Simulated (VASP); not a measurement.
# NbRh (P4/mmm) in VASP: single point with PBEsol

Aim: the single point of NbRh with PBEsol.

Program: VASP 6.6.1. These are calculated values, not measurements. Logs are shortened: lines on timing, memory, paths and dates and some standing lists are left out, and cuts for length are marked.

### 1 The cell of the first run

Symmetry: P4/mmm, No. 123, tetragonal system. Conventional cell: a = 2.829 Å, b = 2.829 Å, c = 3.831 Å, α = 90.00°, β = 90.00°, γ = 90.00°. Nb (site symmetry 4/mmm) has 8 Rh at 2.77 Å and 10 Nb at 2.83 to 4.00 Å within 4.1 Å. Rh (site symmetry 4/mmm) has 8 Nb at 2.77 Å and 10 Rh at 2.83 to 4.00 Å within 4.1 Å.

### 2 Single point, PBEsol

INCAR

```
PREC = Accurate
ENCUT = 520
EDIFF = 1E-6
ISMEAR = -1
SIGMA = 0.08
LREAL = F
LASPH = T
NELM = 80
ALGO = Normal
ISIF = 2
LWAVE = F
LCHARG = T
GGA = PS
LELF = T
LVHAR = T
NBANDS = 21
```

KPOINTS

```
regular mesh
0
Gamma
  12 12 10
```

POSCAR

```
NbRh
1.0
    2.8293639394      0.0000000000      0.0000000000
    0.0000000000      2.8293639394      0.0000000000
    0.0000000000      0.0000000000      3.8307688370
Nb Rh
1 1
Direct
    0.0000000000      0.0000000000      0.0000000000
    0.5000000000      0.5000000000      0.5000000000
```

Potentials or basis: VASP PAW PBE potentials, release 64 (Nb_sv, Rh_pv).

Run with:

```console
> cat potpaw_PBE.64/Nb_sv/POTCAR potpaw_PBE.64/Rh_pv/POTCAR > POTCAR
> mpirun -np 1 vasp_std > vasp.out
```

OUTCAR:

```text
PREC = Accurate
   ENCUT = 520
   EDIFF = 1E-6
   ISMEAR = -1
   LREAL = F
   LASPH = T
   NELM = 80
   ISIF = 2
   GGA = PS

 ion  position               nearest neighbor table
   1  0.000  0.000  0.000-   2 2.77   2 2.77   2 2.77   2 2.77   2 2.77   2 2.77   2 2.77   2 2.77

   2  0.500  0.500  0.500-   1 2.77   1 2.77   1 2.77   1 2.77   1 2.77   1 2.77   1 2.77   1 2.77

  LATTYP: Found a simple tetragonal cell.
 ALAT       =     2.8293639394
 C/A-ratio  =     1.3539328694

  Lattice vectors:

 A1 = (   2.8293639394,   0.0000000000,   0.0000000000)
 A2 = (   0.0000000000,   2.8293639394,   0.0000000000)
 A3 = (   0.0000000000,   0.0000000000,   3.8307688370)

Analysis of symmetry for initial positions (statically):
=====================================================================
 Subroutine PRICEL returns:
 Original cell was already a primitive cell.

 Routine SETGRP: Setting up the symmetry group for a
 simple tetragonal supercell.

 Subroutine GETGRP returns: Found 16 space group operations
 (whereof 16 operations were pure point group operations)
 out of a pool of 16 trial point group operations.

The static configuration has the point symmetry D_4h.

Analysis of symmetry for dynamics (positions and initial velocities):
=====================================================================
 Subroutine PRICEL returns:
 Original cell was already a primitive cell.

 Routine SETGRP: Setting up the symmetry group for a
 simple tetragonal supercell.

 Subroutine GETGRP returns: Found 16 space group operations
 (whereof 16 operations were pure point group operations)
 out of a pool of 16 trial point group operations.

The dynamic configuration has the point symmetry D_4h.

 Subroutine INISYM returns: Found 16 space group operations
 (whereof 16 operations are pure point group operations),
 and found     1 'primitive' translations

----------------------------------------------------------------------------------------

                                     Primitive cell

  volume of cell :      30.6665

  direct lattice vectors                    reciprocal lattice vectors
     2.829363939  0.000000000  0.000000000     0.353436328  0.000000000  0.000000000
     0.000000000  2.829363939  0.000000000     0.000000000  0.353436328  0.000000000
     0.000000000  0.000000000  3.830768837     0.000000000  0.000000000  0.261044204

  length of vectors
     2.829363939  2.829363939  3.830768837     0.353436328  0.353436328  0.261044204

  position of ions in fractional coordinates (direct lattice)
     0.000000000  0.000000000  0.000000000
     0.500000000  0.500000000  0.500000000

  ion indices of the primitive-cell ions
   primitive index   ion index
                 1           1
                 2           2

----------------------------------------------------------------------------------------

 KPOINTS: regular mesh

Automatic generation of k-mesh.
 Grid dimensions read from file:
 generate k-points for:   12   12   10

 Generating k-lattice:

  Cartesian coordinates                     Fractional coordinates (reciprocal lattice)
     0.029453027  0.000000000  0.000000000     0.083333333  0.000000000  0.000000000
     0.000000000  0.029453027  0.000000000     0.000000000  0.083333333  0.000000000
     0.000000000  0.000000000  0.026104420     0.000000000  0.000000000  0.100000000

  Length of vectors
     0.029453027  0.029453027  0.026104420

  Shift w.r.t. Gamma in fractional coordinates (k-lattice)
     0.000000000  0.000000000  0.000000000

 Subroutine IBZKPT returns following result:
 ===========================================

 Found    168 irreducible k-points:

 Following reciprocal coordinates:
            Coordinates               Weight
  0.000000  0.000000  0.000000      1.000000
  0.083333  0.000000  0.000000      4.000000
  0.166667  0.000000  0.000000      4.000000
  0.250000  0.000000  0.000000      4.000000
  0.333333  0.000000  0.000000      4.000000
  0.416667  0.000000  0.000000      4.000000
[... 16 lines left out ...]
  0.333333  0.333333  0.000000      4.000000
  0.416667  0.333333  0.000000      8.000000
 [... further k-points ...]
   k-points           NKPTS =    168   k-points in BZ     NKDIM =    168   number of bands    NBANDS=     21
   number of dos      NEDOS =    301   number of ions     NIONS =      2
   total plane-waves  NPLWV =  16128
   dimension x,y,z NGX =    24 NGY =   24 NGZ =   28
   dimension x,y,z NGXF=    48 NGYF=   48 NGZF=   56
   ions per type =               1   1
   NGX,Y,Z   is equivalent  to a cutoff of  14.10, 14.10, 12.15 a.u.
   NGXF,Y,Z  is equivalent  to a cutoff of  28.20, 28.20, 24.30 a.u.
 SYSTEM =  unknown system
   PREC   = accura    normal or accurate (medium, high low for compatibility)
   ISTART =      0    job   : 0-new  1-cont  2-samecut
   ICHARG =      2    charge: 1-file 2-atom 10-const
   ISPIN  =      1    spin polarized calculation?
   LNONCOLLINEAR =      F non collinear calculations
   LSORBIT =      F    spin-orbit coupling
   LASPH  =      T    aspherical Exc in radial PAW
   ENCUT  =  520.0 eV  38.22 Ry    6.18 a.u.   5.26  5.26  7.12*2*pi/ulx,y,z
   NELM   =     80;   NELMIN=  2; NELMDL= -5     # of ELM steps
   EDIFF  = 0.1E-05   stopping-criterion for ELM
   LREAL  =      F    real-space projection
   EDIFFG = 0.1E-04   stopping-criterion for IOM
   NSW    =      0    number of steps for IOM
   IBRION =     -1    ionic relax: 0-MD 1-quasi-New 2-CG
   NFREE  =      0    steps in history (QN), initial steepest desc. (CG)
   ISIF   =      2    stress and relaxation
   ISYM   =      2    0-nonsym 1-usesym 2-fastsym
   POTIM  = 0.5000    time-step for ionic-motion
   TEBEG  =    0.0;   TEEND  =   0.0 temperature during run
   PSTRESS=    0.0 pullay stress
   NELECT =      28.0000    total number of electrons
   NUPDOWN=      -1.0000    fix difference up-down
   EMIN   =  10.00;   EMAX   =-10.00  energy-range for DOS
   EFERMI =   0.00;   METHOD = LEGACY
   ISMEAR =    -1;   SIGMA  =   0.08  broadening in eV -4-tet -1-fermi 0-gaus
   EFERMI_NEDOS =   21; number of points for ismear=-14 and -15
   IALGO  =     38    algorithm
   IMIX   =      4    mixing-type and parameters
     AMIX     =   0.40;   BMIX     =  1.00
     AMIX_MAG =   1.60;   BMIX_MAG =  1.00
  volume/ion in A,a.u.               =      15.33       103.47
  Fermi-wavevector in a.u.,A,eV,Ry     =   1.588204  3.001271 34.319231  2.522392
  Thomas-Fermi vector in A             =   2.687244
   LORBIT       =      0    0 simple, 1 ext, 2 COOP (PROOUT), +10 PAW based schemes
   GGA     = PS    functional components
   LHFCALC =     F    Hartree Fock is set to
   AEXX    =    0.0000 exact exchange contribution
   IVDW    =     0    specifies the selected vdW correction
   LEPSILON=     F    determine dielectric tensor
   LRPA    =     F    only Hartree local field effects (RPA)
 non-spin polarized calculation
  energy-cutoff  :      520.00
  volume of cell :       30.67
 maximum number of plane-waves:       844
 NGX is ok and might be reduce to    24
   NGX = 11   NGY = 11   NGZ = 15

 number of electron      27.9999999 magnetization

 Free energy of the ion-electron system (eV)
  ---------------------------------------------------
  ext. energy  EPLUGINS =         0.00000000
  ---------------------------------------------------
  free energy    TOTEN  =       -19.96625820 eV

  energy without entropy =      -19.93438521  energy(sigma->0) =      -19.95032170

 E-fermi :  12.0425     XC(G=0): -13.5248

 val. band max:       12.0400621941   @ k =   0.2500   0.0833   0.2000
 cond. band min:      12.0437980332   @ k =   0.5000   0.0000   0.3000
 fundamental gap:      0.0037358390
 Fermi energy:        12.0425348773

 k-point     1 :       0.0000    0.0000    0.0000
  band No.  band energies     occupation
      1     -42.7578      2.00000
      2     -34.3997      2.00000
      3     -34.1755      2.00000
      4     -34.1755      2.00000
      5     -18.8526      2.00000
      6     -18.2913      2.00000
[... 13 lines left out ...]
     20      24.1341      0.00000
     21      24.1341      0.00000

 k-point     2 :       0.0833    0.0000    0.0000
  band No.  band energies     occupation
      1     -42.7500      2.00000
      2     -34.3977      2.00000
      3     -34.1911      2.00000
      4     -34.1740      2.00000
      5     -18.8471      2.00000
      6     -18.3664      2.00000
[... 13 lines left out ...]
     20      23.4473      0.00000
     21      24.6300      0.00000

 k-point     3 :       0.1667    0.0000    0.0000
  band No.  band energies     occupation
      1     -42.7287      2.00000
      2     -34.3921      2.00000
      3     -34.2337      2.00000
      4     -34.1701      2.00000
      5     -18.8322      2.00000
      6     -18.5677      2.00000
[... 13 lines left out ...]
     20      22.0020      0.00000
     21      25.9062      0.00000

 k-point     4 :       0.2500    0.0000    0.0000
  band No.  band energies     occupation
      1     -42.6995      2.00000
      2     -34.3844      2.00000
      3     -34.2914      2.00000
      4     -34.1648      2.00000
      5     -18.8346      2.00000
      6     -18.8117      2.00000
[... 13 lines left out ...]
     20      21.6615      0.00000
     21      25.6609      0.00000

 k-point     5 :       0.3333    0.0000    0.0000
  band No.  band energies     occupation
      1     -42.6701      2.00000
      2     -34.3768      2.00000
      3     -34.3486      2.00000
      4     -34.1594      2.00000
      5     -19.0928      2.00000
      6     -18.7911      2.00000
[... 13 lines left out ...]
     20      23.5547      0.00000
     21      24.9829      0.00000
[... 382 lines left out ...]
     20      24.4148      0.00000
     21      25.0846      0.00000

 k-point    22 :       0.5000    0.2500    0.0000
  band No.  band energies     occupation
      1     -42.5806      2.00000
      2     -34.3973      2.00000
      3     -34.3567      2.00000
      4     -34.2726      2.00000
      5     -19.2583      2.00000
      6     -18.7054      2.00000
[... 13 lines left out ...]
     20      24.6379      0.00000
     21      25.8160      0.00000

 k-point    23 :       0.3333    0.3333    0.0000
  band No.  band energies     occupation
      1     -42.5806      2.00000
      2     -34.3571      2.00000
      3     -34.3363      2.00000
      4     -34.3347      2.00000
      5     -18.9944      2.00000
      6     -18.9634      2.00000
[... 13 lines left out ...]
     20      23.6693      0.00000
     21      24.2341      0.00000

 k-point    24 :       0.4167    0.3333    0.0000
  band No.  band energies     occupation
      1     -42.5584      2.00000
      2     -34.3779      2.00000
      3     -34.3523      2.00000
      4     -34.3324      2.00000
      5     -19.1531      2.00000
      6     -18.9504      2.00000
[... 13 lines left out ...]
     20      24.0910      0.00000
     21      24.4559      0.00000

 [... further k-points ...]

------------------------ aborting loop because EDIFF is reached ----------------------------------------

  FORCE on cell =-STRESS in cart. coord.  units (eV):
  Direction    XX          YY          ZZ          XY          YZ          ZX
  --------------------------------------------------------------------------------------
  -------------------------------------------------------------------------------------
  Total       -0.0386012     -0.0386012     -0.0451109      0.0000000     -0.0000000     -0.0000000
  in kB       -2.0167321     -2.0167321     -2.3568292      0.0000000     -0.0000000     -0.0000000
  external PRESSURE =      -2.1300978 kB  Pullay stress =       0.0000000 kB

 VOLUME and BASIS-vectors are now :
 -----------------------------------------------------------------------------
  energy-cutoff  :      520.00
  volume of cell :       30.67
      direct lattice vectors                 reciprocal lattice vectors
     2.829363939  0.000000000  0.000000000     0.353436328  0.000000000  0.000000000
     0.000000000  2.829363939  0.000000000     0.000000000  0.353436328  0.000000000
     0.000000000  0.000000000  3.830768837     0.000000000  0.000000000  0.261044204

 POSITION                                       TOTAL-FORCE (eV/Angst)
 -----------------------------------------------------------------------------------
      0.00000      0.00000      0.00000         0.000000      0.000000      0.000000
      1.41468      1.41468      1.91538         0.000000      0.000000      0.000000
 -----------------------------------------------------------------------------------
    total drift:                                0.000000      0.000000     -0.000000

  FREE ENERGIE OF THE ION-ELECTRON SYSTEM (eV)
  ---------------------------------------------------
  free  energy   TOTEN  =       -19.9662581995 eV

  energy  without entropy=      -19.9343852074  energy(sigma->0) =      -19.95032170
```

It took 92 s on 1 thread of Intel Xeon 8259CL, shared host; peak memory 0.23 GiB.

Results:

- Free energy: -19.9663 eV
- Pressure: -0.2 GPa
- Band gap on the k mesh: zero (bands 14 and 15 overlap by 4.78 eV)

Caveat: the PAW data sets were made with another functional, which shifts forces and pressure a little.
